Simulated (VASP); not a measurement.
# CaH3Pd (Pm-3m) in VASP: further runs, part 2 of 3

VASP 6.6.1.

### Step 3. Relaxation of cell and atoms, PBEsol, target pressure 2 GPa, at which the enthalpy is minimised

INCAR reads:

```
PREC     = Accurate       # precision mode
ENCUT    = 600            # plane-wave cutoff, eV
EDIFF    = 1E-6           # SCF threshold, eV
ISMEAR   = -1             # smearing method
SIGMA    = 0.05           # smearing width, eV
LREAL    = F              # projectors in reciprocal space
LASPH    = T              # aspherical terms in the spheres
NELM     = 60             # most SCF steps
ALGO     = Normal         # electronic algorithm
ISIF     = 3              # what is computed and relaxed
LWAVE    = F              # write WAVECAR
LCHARG   = F              # write CHGCAR
GGA      = PS             # functional
IBRION   = 2              # ionic algorithm
NSW      = 80             # ionic steps
EDIFFG   = -0.01          # ionic threshold
PSTRESS  = 20.0
```

KPOINTS reads:

```
regular mesh
0
Gamma
  7 7 7
```

POSCAR reads:

```
CaH3Pd
1.0
    3.7067160000      0.0000000000      0.0000000000
    0.0000000000      3.7067160000      0.0000000000
    0.0000000000      0.0000000000      3.7067160000
Ca H Pd
1 3 1
Direct
    0.5000000000      0.5000000000      0.5000000000
    0.5000000000      0.0000000000      0.0000000000
    0.0000000000      0.5000000000      0.0000000000
    0.0000000000      0.0000000000      0.5000000000
    0.0000000000      0.0000000000      0.0000000000
```

Potentials or basis: VASP PAW PBE potentials, release 64 (Ca_sv, H, Pd).

Started as:

```bash
$ cat potpaw_PBE.64/Ca_sv/POTCAR potpaw_PBE.64/H/POTCAR potpaw_PBE.64/Pd/POTCAR > POTCAR
$ mpirun -np 1 vasp_std > vasp.out
```

OUTCAR:

```text
PREC = Accurate
   ENCUT = 600
   EDIFF = 1E-6
   ISMEAR = -1
   LREAL = F
   LASPH = T
   NELM = 60
   ISIF = 3
   GGA = PS
   IBRION = 2
   NSW = 80
   EDIFFG = -0.01
   PSTRESS = 20.0

 ion  position               nearest neighbor table
   1  0.500  0.500  0.500-   5 3.21   5 3.21   5 3.21   5 3.21   5 3.21   5 3.21   5 3.21   5 3.21

   2  0.500  0.000  0.000-   5 1.85   5 1.85
   3  0.000  0.500  0.000-   5 1.85   5 1.85
   4  0.000  0.000  0.500-   5 1.85   5 1.85
   5  0.000  0.000  0.000-   2 1.85   3 1.85   4 1.85   4 1.85   3 1.85   2 1.85   1 3.21   1 3.21
                             1 3.21   1 3.21   1 3.21   1 3.21   1 3.21   1 3.21

  LATTYP: Found a simple cubic cell.
 ALAT       =     3.7067160000

  Lattice vectors:

 A1 = (   3.7067160000,   0.0000000000,   0.0000000000)
 A2 = (   0.0000000000,   3.7067160000,   0.0000000000)
 A3 = (   0.0000000000,   0.0000000000,   3.7067160000)

Analysis of symmetry for initial positions (statically):
=====================================================================
 Subroutine PRICEL returns:
 Original cell was already a primitive cell.

 Routine SETGRP: Setting up the symmetry group for a
 simple cubic supercell.

 Subroutine GETGRP returns: Found 48 space group operations
[... 9 lines left out ...]

 Routine SETGRP: Setting up the symmetry group for a
 simple cubic supercell.

 Subroutine GETGRP returns: Found 48 space group operations
[... 11 lines left out ...]
                                     Primitive cell

  volume of cell :      50.9293

  direct lattice vectors                    reciprocal lattice vectors
     3.706716000  0.000000000  0.000000000     0.269780582  0.000000000  0.000000000
     0.000000000  3.706716000  0.000000000     0.000000000  0.269780582  0.000000000
     0.000000000  0.000000000  3.706716000     0.000000000  0.000000000  0.269780582

  length of vectors
     3.706716000  3.706716000  3.706716000     0.269780582  0.269780582  0.269780582

  position of ions in fractional coordinates (direct lattice)
     0.500000000  0.500000000  0.500000000
     0.500000000  0.000000000  0.000000000
     0.000000000  0.500000000  0.000000000
     0.000000000  0.000000000  0.500000000
     0.000000000  0.000000000  0.000000000

  ion indices of the primitive-cell ions
   primitive index   ion index
                 1           1
                 2           2
                 3           3
                 4           4
                 5           5

----------------------------------------------------------------------------------------

 KPOINTS: regular mesh

Automatic generation of k-mesh.
 Grid dimensions read from file:
 generate k-points for:    7    7    7

 Generating k-lattice:

  Cartesian coordinates                     Fractional coordinates (reciprocal lattice)
     0.038540083  0.000000000  0.000000000     0.142857143  0.000000000  0.000000000
     0.000000000  0.038540083  0.000000000     0.000000000  0.142857143  0.000000000
     0.000000000  0.000000000  0.038540083     0.000000000  0.000000000  0.142857143

  Length of vectors
     0.038540083  0.038540083  0.038540083

  Shift w.r.t. Gamma in fractional coordinates (k-lattice)
     0.000000000  0.000000000  0.000000000

 Subroutine IBZKPT returns following result:
 ===========================================

 Found     20 irreducible k-points:

 Following reciprocal coordinates:
            Coordinates               Weight
  0.000000  0.000000  0.000000      1.000000
  0.142857  0.000000  0.000000      6.000000
  0.285714  0.000000  0.000000      6.000000
  0.428571  0.000000  0.000000      6.000000
  0.142857  0.142857  0.000000     12.000000
  0.285714  0.142857  0.000000     24.000000
[... 12 lines left out ...]
  0.428571  0.428571  0.285714     24.000000
  0.428571  0.428571  0.428571      8.000000
   k-points           NKPTS =     20   k-points in BZ     NKDIM =     20   number of bands    NBANDS=     15
   number of dos      NEDOS =    301   number of ions     NIONS =      5
   total plane-waves  NPLWV =  27000
   dimension x,y,z NGX =    30 NGY =   30 NGZ =   30
   dimension x,y,z NGXF=    60 NGYF=   60 NGZF=   60
   ions per type =               1   3   1
   NGX,Y,Z   is equivalent  to a cutoff of  13.45, 13.45, 13.45 a.u.
   NGXF,Y,Z  is equivalent  to a cutoff of  26.91, 26.91, 26.91 a.u.
 SYSTEM =  unknown system
   PREC   = accura    normal or accurate (medium, high low for compatibility)
   ISTART =      0    job   : 0-new  1-cont  2-samecut
   ICHARG =      2    charge: 1-file 2-atom 10-const
   ISPIN  =      1    spin polarized calculation?
   LNONCOLLINEAR =      F non collinear calculations
   LSORBIT =      F    spin-orbit coupling
   LASPH  =      T    aspherical Exc in radial PAW
   ENCUT  =  600.0 eV  44.10 Ry    6.64 a.u.   7.40  7.40  7.40*2*pi/ulx,y,z
   NELM   =     60;   NELMIN=  2; NELMDL= -5     # of ELM steps
   EDIFF  = 0.1E-05   stopping-criterion for ELM
   LREAL  =      F    real-space projection
   EDIFFG = -.1E-01   stopping-criterion for IOM
   NSW    =     80    number of steps for IOM
   IBRION =      2    ionic relax: 0-MD 1-quasi-New 2-CG
   NFREE  =      1    steps in history (QN), initial steepest desc. (CG)
   ISIF   =      3    stress and relaxation
   ISYM   =      2    0-nonsym 1-usesym 2-fastsym
   POTIM  = 0.5000    time-step for ionic-motion
   TEBEG  =    0.0;   TEEND  =   0.0 temperature during run
   PSTRESS=   20.0 pullay stress
   NELECT =      23.0000    total number of electrons
   NUPDOWN=      -1.0000    fix difference up-down
   EMIN   =  10.00;   EMAX   =-10.00  energy-range for DOS
   EFERMI =   0.00;   METHOD = LEGACY
   ISMEAR =    -1;   SIGMA  =   0.05  broadening in eV -4-tet -1-fermi 0-gaus
   EFERMI_NEDOS =   21; number of points for ismear=-14 and -15
   IALGO  =     38    algorithm
   IMIX   =      4    mixing-type and parameters
     AMIX     =   0.40;   BMIX     =  1.00
     AMIX_MAG =   1.60;   BMIX_MAG =  1.00
  volume/ion in A,a.u.               =      10.19        68.74
  Fermi-wavevector in a.u.,A,eV,Ry     =   1.256015  2.373524 21.464190  1.577573
  Thomas-Fermi vector in A             =   2.389744
   LORBIT       =      0    0 simple, 1 ext, 2 COOP (PROOUT), +10 PAW based schemes
   GGA     = PS    functional components
   LHFCALC =     F    Hartree Fock is set to
   AEXX    =    0.0000 exact exchange contribution
   IVDW    =     0    specifies the selected vdW correction
   LEPSILON=     F    determine dielectric tensor
   LRPA    =     F    only Hartree local field effects (RPA)
 conjugate gradient relaxation of ions
 non-spin polarized calculation
  energy-cutoff  :      600.00
  volume of cell :       50.93
 maximum number of plane-waves:      1743
 NGX is ok and might be reduce to    30
   NGX = 15   NGY = 15   NGZ = 15

--------------------------------------- Ionic step        1  -------------------------------------------

 number of electron      23.0000005 magnetization

 Free energy of the ion-electron system (eV)
  ---------------------------------------------------
  ext. energy  EPLUGINS =         0.00000000
  ---------------------------------------------------
  free energy    TOTEN  =       -20.93580940 eV

  energy without entropy =      -20.92830612  energy(sigma->0) =      -20.93205776

------------------------ aborting loop because EDIFF is reached ----------------------------------------

  FORCE on cell =-STRESS in cart. coord.  units (eV):
  Direction    XX          YY          ZZ          XY          YZ          ZX
  --------------------------------------------------------------------------------------
  -------------------------------------------------------------------------------------
  Total       -0.7359081     -0.7359081     -0.7359081     -0.0000000     -0.0000000      0.0000000
  in kB      -23.1508114    -23.1508114    -23.1508114     -0.0000000     -0.0000000      0.0000000
  external PRESSURE =     -43.1508114 kB  Pullay stress =      20.0000000 kB
[... 67 lines left out ...]
  enthalpy is  TOTEN    =       -20.3300376894 eV   P V=        0.6108424681

--------------------------------------- Ionic step        3  -------------------------------------------

 number of electron      23.0000004 magnetization

 Free energy of the ion-electron system (eV)
  ---------------------------------------------------
  ext. energy  EPLUGINS =         0.00000000
  ---------------------------------------------------
  free energy    TOTEN  =       -20.93910361 eV

  energy without entropy =      -20.93160905  energy(sigma->0) =      -20.93535633

 E-fermi :   5.8315     XC(G=0): -10.9516

 val. band max:        5.7949044559   @ k =   0.2857   0.2857   0.0000
 cond. band min:       6.8295324534   @ k =   0.1429   0.1429   0.0000
 fundamental gap:      1.0346279974
 Fermi energy:         5.8314557099

 k-point     1 :       0.0000    0.0000    0.0000
  band No.  band energies     occupation
      1     -35.0126      2.00000
      2     -16.0663      2.00000
      3     -16.0663      2.00000
      4     -16.0663      2.00000
      5      -3.5494      2.00000
      6      -1.2207      2.00000
      7      -1.2207      2.00000
      8       2.6829      2.00000
      9       2.6829      2.00000
     10       2.6829      2.00000
     11       7.7083      0.00000
     12       7.7083      0.00000
     13      10.5509      0.00000
     14      10.5509      0.00000
     15      10.5509      0.00000
[... 372 lines left out ...]
  FREE ENERGIE OF THE ION-ELECTRON SYSTEM (eV)
  ---------------------------------------------------
  free  energy   TOTEN  =       -20.9391036129 eV

  energy  without entropy=      -20.9316090473  energy(sigma->0) =      -20.93535633

  enthalpy is  TOTEN    =       -20.3302213125 eV   P V=        0.6088823004

 reached required accuracy - stopping structural energy minimisation
```

It took 32 s on 1 thread of Intel Xeon 6975P-C (Granite Rapids), shared host; peak memory 0.19 GiB.

Results:

```yaml
Free_energy: -20.9391 eV
Relaxed_volume: 9.76 Å³/atom
Relaxed_cell: a = 3.654 Å, b = 3.654 Å, c = 3.654 Å, α = 90.00°, β = 90.00°, γ = 90.00°
Space_group_after_relaxing_to_0.05_Å: Pm-3m (No. 221)
Energy_change_on_relaxing_the_enthalpy_is_what_falls: -0.7 meV/atom
Ionic_steps: 3
Pressure_after_relaxing: 2.0 GPa
Band_gap_on_the_k_mesh: none (metal or under the smearing width)
```

The path:
```tsv
step	energy change (eV)	largest force (eV/Å)	pressure (GPa)	volume (Å³)
1	0.0000	0.0000	-2.32	50.93
2	-0.0051	0.0000	1.64	48.93
3	-0.0033	0.0000	1.98	48.78
```

Final structure:
```yaml
crystal:
  lattice:
    - [3.65374, 0.00000, 0.00000]
    - [0.00000, 3.65374, 0.00000]
    - [0.00000, 0.00000, 3.65374]
  atoms:
    - { symbol: Ca, position: [0.50000, 0.50000, 0.50000] }
    - { symbol: H, position: [0.50000, 0.00000, 0.00000] }
    - { symbol: H, position: [0.00000, 0.50000, 0.00000] }
    - { symbol: H, position: [0.00000, 0.00000, 0.50000] }
    - { symbol: Pd, position: [0.00000, 0.00000, 0.00000] }
```

Caveat: the cell is relaxed towards a set pressure, so the enthalpy falls and the energy may rise; the PAW data sets were made with another functional, which shifts forces and pressure a little.

(Continued in part 3 of 3.)
